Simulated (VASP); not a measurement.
# Sn3Bi (Pm-3m) in VASP: single point with r2SCAN

Aim: the single point of Sn3Bi with r2SCAN.

All numbers are computed with VASP 6.6.1; they aren't measurements. Logs are shortened: lines on timing, memory, paths and dates and some standing lists are left out, and cuts for length are marked.

## Step 1: The cell of the first run

It takes space group Pm-3m (No. 221, cubic). Conventional cell: a = 4.893 Å, b = 4.893 Å, c = 4.893 Å, α = 90.00°, β = 90.00°, γ = 90.00°. Sn (site symmetry 4/mmm) has 8 Sn at 3.46 Å and 4 Bi at 3.46 Å within 4.5 Å. Bi (site symmetry m-3m) has 12 Sn at 3.46 Å within 4.5 Å.

## Step 2: Single point, r2SCAN

POSCAR reads:

```
Sn3Bi
1.0
    4.8927450000      0.0000000000      0.0000000000
    0.0000000000      4.8927450000      0.0000000000
    0.0000000000      0.0000000000      4.8927450000
Sn Bi
3 1
Direct
    0.0000000000      0.5000000000      0.5000000000
    0.5000000000      0.0000000000      0.5000000000
    0.5000000000      0.5000000000      0.0000000000
    0.0000000000      0.0000000000      0.0000000000
```

INCAR.step1 reads:

```
PREC = Accurate
ENCUT = 520
ISMEAR = -1
SIGMA = 0.05
LREAL = F
LASPH = T
NELM = 80
NBANDS = 36
GGA = PE
ALGO = Normal
EDIFF = 1E-4
LWAVE = T
LCHARG = F
```

INCAR.step2 reads:

```
PREC = Accurate
ENCUT = 520
EDIFF = 1E-7
ISMEAR = -1
SIGMA = 0.05
LREAL = F
LASPH = T
NELM = 80
ALGO = Normal
ISIF = 2
LWAVE = F
LCHARG = F
METAGGA = R2SCAN
LMIXTAU = T
NBANDS = 36
ISTART = 1
```

KPOINTS reads:

```
Automatic mesh
0
Gamma
  6 6 6
  0.5 0.5 0.5
```

Potentials or basis: VASP PAW PBE potentials, release 64 (Sn_d, Bi_d).

Command:

```
$ cat potpaw_PBE.64/Sn_d/POTCAR potpaw_PBE.64/Bi_d/POTCAR > POTCAR
$ cp INCAR.step1 INCAR
$ mpirun -np 1 vasp_std > vasp.out
$ cp INCAR.step2 INCAR
$ mpirun -np 1 vasp_std > vasp.out
```

OUTCAR:

```text
PREC = Accurate
   ENCUT = 520
   EDIFF = 1E-7
   ISMEAR = -1
   LREAL = F
   LASPH = T
   NELM = 80
   ISIF = 2
   METAGGA = R2SCAN
   ISTART = 1

 ion  position               nearest neighbor table
   1  0.000  0.500  0.500-   2 3.46   3 3.46   4 3.46   3 3.46   4 3.46   2 3.46   4 3.46   4 3.46
                             2 3.46   3 3.46   3 3.46   2 3.46
   2  0.500  0.000  0.500-   1 3.46   3 3.46   4 3.46   3 3.46   4 3.46   1 3.46   3 3.46   3 3.46
                             1 3.46   4 3.46   4 3.46   1 3.46
   3  0.500  0.500  0.000-   1 3.46   2 3.46   4 3.46   1 3.46   2 3.46   2 3.46   4 3.46   2 3.46
                             1 3.46   4 3.46   1 3.46   4 3.46
   4  0.000  0.000  0.000-   1 3.46   2 3.46   3 3.46   1 3.46   2 3.46   1 3.46   3 3.46   1 3.46
                             2 3.46   3 3.46   2 3.46   3 3.46

  LATTYP: Found a simple cubic cell.
 ALAT       =     4.8927450000

  Lattice vectors:

 A1 = (   4.8927450000,   0.0000000000,   0.0000000000)
 A2 = (   0.0000000000,   4.8927450000,   0.0000000000)
 A3 = (   0.0000000000,   0.0000000000,   4.8927450000)

Analysis of symmetry for initial positions (statically):
=====================================================================
 Subroutine PRICEL returns:
 Original cell was already a primitive cell.

 Routine SETGRP: Setting up the symmetry group for a
 simple cubic supercell.

 Subroutine GETGRP returns: Found 48 space group operations
 (whereof 48 operations were pure point group operations)
 out of a pool of 48 trial point group operations.

The static configuration has the point symmetry O_h .

Analysis of symmetry for dynamics (positions and initial velocities):
=====================================================================
 Subroutine PRICEL returns:
 Original cell was already a primitive cell.

 Routine SETGRP: Setting up the symmetry group for a
 simple cubic supercell.

 Subroutine GETGRP returns: Found 48 space group operations
 (whereof 48 operations were pure point group operations)
 out of a pool of 48 trial point group operations.

The dynamic configuration has the point symmetry O_h .

 Subroutine INISYM returns: Found 48 space group operations
 (whereof 48 operations are pure point group operations),
 and found     1 'primitive' translations

----------------------------------------------------------------------------------------

                                     Primitive cell

  volume of cell :     117.1272

  direct lattice vectors                    reciprocal lattice vectors
     4.892745000  0.000000000  0.000000000     0.204384246  0.000000000  0.000000000
     0.000000000  4.892745000  0.000000000     0.000000000  0.204384246  0.000000000
     0.000000000  0.000000000  4.892745000     0.000000000  0.000000000  0.204384246

  length of vectors
     4.892745000  4.892745000  4.892745000     0.204384246  0.204384246  0.204384246

  position of ions in fractional coordinates (direct lattice)
     0.000000000  0.500000000  0.500000000
     0.500000000  0.000000000  0.500000000
     0.500000000  0.500000000  0.000000000
     0.000000000  0.000000000  0.000000000

  ion indices of the primitive-cell ions
   primitive index   ion index
                 1           1
                 2           2
                 3           3
                 4           4

----------------------------------------------------------------------------------------

 KPOINTS: Automatic mesh

Automatic generation of k-mesh.
 Grid dimensions read from file:
 generate k-points for:    6    6    6

 Generating k-lattice:

  Cartesian coordinates                     Fractional coordinates (reciprocal lattice)
     0.034064041  0.000000000  0.000000000     0.166666667  0.000000000  0.000000000
     0.000000000  0.034064041  0.000000000     0.000000000  0.166666667  0.000000000
     0.000000000  0.000000000  0.034064041     0.000000000  0.000000000  0.166666667

  Length of vectors
     0.034064041  0.034064041  0.034064041

  Shift w.r.t. Gamma in fractional coordinates (k-lattice)
     0.500000000  0.500000000  0.500000000

 Subroutine IBZKPT returns following result:
 ===========================================

 Found     10 irreducible k-points:

 Following reciprocal coordinates:
            Coordinates               Weight
  0.083333  0.083333  0.083333      8.000000
  0.250000  0.083333  0.083333     24.000000
  0.416667  0.083333  0.083333     24.000000
  0.250000  0.250000  0.083333     24.000000
  0.416667  0.250000  0.083333     48.000000
  0.416667  0.416667  0.083333     24.000000
  0.250000  0.250000  0.250000      8.000000
  0.416667  0.250000  0.250000     24.000000
  0.416667  0.416667  0.250000     24.000000
  0.416667  0.416667  0.416667      8.000000
   k-points           NKPTS =     10   k-points in BZ     NKDIM =     10   number of bands    NBANDS=     36
   number of dos      NEDOS =    301   number of ions     NIONS =      4
   total plane-waves  NPLWV =  46656
   dimension x,y,z NGX =    36 NGY =   36 NGZ =   36
   dimension x,y,z NGXF=    72 NGYF=   72 NGZF=   72
   ions per type =               3   1
   NGX,Y,Z   is equivalent  to a cutoff of  12.23, 12.23, 12.23 a.u.
   NGXF,Y,Z  is equivalent  to a cutoff of  24.46, 24.46, 24.46 a.u.
 SYSTEM =  unknown system
   PREC   = accura    normal or accurate (medium, high low for compatibility)
   ISTART =      1    job   : 0-new  1-cont  2-samecut
   ICHARG =      0    charge: 1-file 2-atom 10-const
   ISPIN  =      1    spin polarized calculation?
   LNONCOLLINEAR =      F non collinear calculations
   LSORBIT =      F    spin-orbit coupling
   LASPH  =      T    aspherical Exc in radial PAW
   ENCUT  =  520.0 eV  38.22 Ry    6.18 a.u.   9.10  9.10  9.10*2*pi/ulx,y,z
   NELM   =     80;   NELMIN=  2; NELMDL=  0     # of ELM steps
   EDIFF  = 0.1E-06   stopping-criterion for ELM
   LREAL  =      F    real-space projection
   EDIFFG = 0.1E-05   stopping-criterion for IOM
   NSW    =      0    number of steps for IOM
   IBRION =     -1    ionic relax: 0-MD 1-quasi-New 2-CG
   NFREE  =      0    steps in history (QN), initial steepest desc. (CG)
   ISIF   =      2    stress and relaxation
   ISYM   =      2    0-nonsym 1-usesym 2-fastsym
   POTIM  = 0.5000    time-step for ionic-motion
   TEBEG  =    0.0;   TEEND  =   0.0 temperature during run
   PSTRESS=    0.0 pullay stress
   NELECT =      57.0000    total number of electrons
   NUPDOWN=      -1.0000    fix difference up-down
   EMIN   =  10.00;   EMAX   =-10.00  energy-range for DOS
   EFERMI =   0.00;   METHOD = LEGACY
   ISMEAR =    -1;   SIGMA  =   0.05  broadening in eV -4-tet -1-fermi 0-gaus
   EFERMI_NEDOS =   21; number of points for ismear=-14 and -15
   IALGO  =     38    algorithm
   IMIX   =      4    mixing-type and parameters
     AMIX     =   0.40;   BMIX     =  1.00
     AMIX_MAG =   1.60;   BMIX_MAG =  1.00
  volume/ion in A,a.u.               =      29.28       197.60
  Fermi-wavevector in a.u.,A,eV,Ry     =   1.287698  2.433396 22.560704  1.658165
  Thomas-Fermi vector in A             =   2.419696
   LORBIT       =      0    0 simple, 1 ext, 2 COOP (PROOUT), +10 PAW based schemes
   METAGGA = R2SCAN    functional components
   LHFCALC =     F    Hartree Fock is set to
   AEXX    =    0.0000 exact exchange contribution
   IVDW    =     0    specifies the selected vdW correction
   LEPSILON=     F    determine dielectric tensor
   LRPA    =     F    only Hartree local field effects (RPA)
 non-spin polarized calculation
  energy-cutoff  :      520.00
  volume of cell :      117.13
 maximum number of plane-waves:      3165
   NGX = 19   NGY = 19   NGZ = 19

 number of electron      56.9999986 magnetization

 Free energy of the ion-electron system (eV)
  ---------------------------------------------------
  ext. energy  EPLUGINS =         0.00000000
  ---------------------------------------------------
  free energy    TOTEN  =      -131.80248051 eV

  energy without entropy =     -131.78640167  energy(sigma->0) =     -131.79444109

 E-fermi :   7.7678     XC(G=0): -11.0175

 val. band max:        7.4305068421   @ k =   0.2500   0.2500   0.2500
 cond. band min:       7.7828231239   @ k =   0.2500   0.2500   0.0833
 fundamental gap:      0.3523162818
 Fermi energy:         7.7678034002

 k-point     1 :       0.0833    0.0833    0.0833
  band No.  band energies     occupation
      1     -16.0029      2.00000
      2     -16.0029      2.00000
      3     -16.0027      2.00000
      4     -16.0004      2.00000
      5     -16.0004      2.00000
      6     -14.7449      2.00000
[... 28 lines left out ...]
     35      13.3289      0.00000
     36      13.4232      0.00000

 k-point     2 :       0.2500    0.0833    0.0833
  band No.  band energies     occupation
      1     -16.0025      2.00000
      2     -16.0008      2.00000
      3     -16.0001      2.00000
      4     -15.9987      2.00000
      5     -15.9972      2.00000
      6     -14.7414      2.00000
[... 28 lines left out ...]
     35      13.2409      0.00000
     36      13.6884      0.00000

 k-point     3 :       0.4167    0.0833    0.0833
  band No.  band energies     occupation
      1     -16.0021      2.00000
      2     -15.9986      2.00000
      3     -15.9972      2.00000
      4     -15.9971      2.00000
      5     -15.9942      2.00000
      6     -14.7386      2.00000
[... 28 lines left out ...]
     35      11.8863      0.00000
     36      12.1703      0.00000

 k-point     4 :       0.2500    0.2500    0.0833
  band No.  band energies     occupation
      1     -16.0007      2.00000
      2     -16.0003      2.00000
      3     -15.9995      2.00000
      4     -15.9969      2.00000
      5     -15.9954      2.00000
      6     -14.7278      2.00000
[... 28 lines left out ...]
     35      12.1291      0.00000
     36      13.9263      0.00000

 k-point     5 :       0.4167    0.2500    0.0833
  band No.  band energies     occupation
      1     -15.9998      2.00000
      2     -15.9992      2.00000
      3     -15.9974      2.00000
      4     -15.9969      2.00000
      5     -15.9930      2.00000
      6     -14.7200      2.00000
[... 28 lines left out ...]
     35      11.1356      0.00000
     36      13.2757      0.00000

 k-point     6 :       0.4167    0.4167    0.0833
  band No.  band energies     occupation
      1     -16.0005      2.00000
      2     -15.9974      2.00000
      3     -15.9973      2.00000
      4     -15.9969      2.00000
      5     -15.9912      2.00000
      6     -14.7106      2.00000
[... 28 lines left out ...]
     35      11.9035      0.00000
     36      13.4578      0.00000

 k-point     7 :       0.2500    0.2500    0.2500
  band No.  band energies     occupation
      1     -16.0005      2.00000
      2     -16.0005      2.00000
      3     -15.9991      2.00000
      4     -15.9949      2.00000
      5     -15.9949      2.00000
      6     -14.7241      2.00000
[... 28 lines left out ...]
     35      13.5717      0.00000
     36      13.5717      0.00000

 k-point     8 :       0.4167    0.2500    0.2500
  band No.  band energies     occupation
      1     -15.9999      2.00000
      2     -15.9995      2.00000
      3     -15.9988      2.00000
      4     -15.9957      2.00000
      5     -15.9930      2.00000
      6     -14.7168      2.00000
[... 28 lines left out ...]
     35      12.4392      0.00000
     36      12.8106      0.00000

 k-point     9 :       0.4167    0.4167    0.2500
  band No.  band energies     occupation
      1     -16.0008      2.00000
      2     -15.9994      2.00000
      3     -15.9992      2.00000
      4     -15.9955      2.00000
      5     -15.9925      2.00000
      6     -14.7131      2.00000
[... 28 lines left out ...]
     35      12.1508      0.00000
     36      13.3294      0.00000

 k-point    10 :       0.4167    0.4167    0.4167
  band No.  band energies     occupation
      1     -16.0012      2.00000
      2     -16.0012      2.00000
      3     -16.0010      2.00000
      4     -15.9940      2.00000
      5     -15.9940      2.00000
      6     -14.7222      2.00000
[... 28 lines left out ...]
     35      13.0648      0.00000
     36      13.0648      0.00000

------------------------ aborting loop because EDIFF is reached ----------------------------------------

  FORCE on cell =-STRESS in cart. coord.  units (eV):
  Direction    XX          YY          ZZ          XY          YZ          ZX
  --------------------------------------------------------------------------------------
  -------------------------------------------------------------------------------------
  Total       -0.9929842     -0.9929842     -0.9929842      0.0000000     -0.0000000      0.0000000
  in kB      -13.5829839    -13.5829839    -13.5829839      0.0000000     -0.0000000      0.0000000
  external PRESSURE =     -13.5829839 kB  Pullay stress =       0.0000000 kB

 VOLUME and BASIS-vectors are now :
 -----------------------------------------------------------------------------
  energy-cutoff  :      520.00
  volume of cell :      117.13
      direct lattice vectors                 reciprocal lattice vectors
     4.892745000  0.000000000  0.000000000     0.204384246  0.000000000  0.000000000
     0.000000000  4.892745000  0.000000000     0.000000000  0.204384246  0.000000000
     0.000000000  0.000000000  4.892745000     0.000000000  0.000000000  0.204384246

 POSITION                                       TOTAL-FORCE (eV/Angst)
 -----------------------------------------------------------------------------------
      0.00000      2.44637      2.44637         0.000000      0.000000      0.000000
      2.44637      0.00000      2.44637         0.000000      0.000000      0.000000
      2.44637      2.44637      0.00000         0.000000      0.000000      0.000000
      0.00000      0.00000      0.00000         0.000000      0.000000      0.000000
 -----------------------------------------------------------------------------------
    total drift:                                0.000000      0.000000      0.000000

  FREE ENERGIE OF THE ION-ELECTRON SYSTEM (eV)
  ---------------------------------------------------
  free  energy   TOTEN  =      -131.8024805066 eV

  energy  without entropy=     -131.7864016679  energy(sigma->0) =     -131.79444109
```

Run time: 2.1 min. Hardware: 1 thread of Intel Xeon Platinum 8259CL at 2.50GHz (Skylake/Cascade Lake), shared host; peak memory 0.23 GiB.

What came out:

| Property | Result |
| --- | --- |
| Free energy | -131.8025 eV |
| Pressure | -1.4 GPa |
| Band gap on the k mesh | zero (an odd number of electrons rules out a gap without spin polarisation) |

Caveat: the PAW data sets were made with another functional, which shifts forces and pressure a little; spin-orbit coupling is left out, which moves the levels of the heavy elements.

The gap in the log of VASP goes by the Fermi energy; the results here count the filled bands.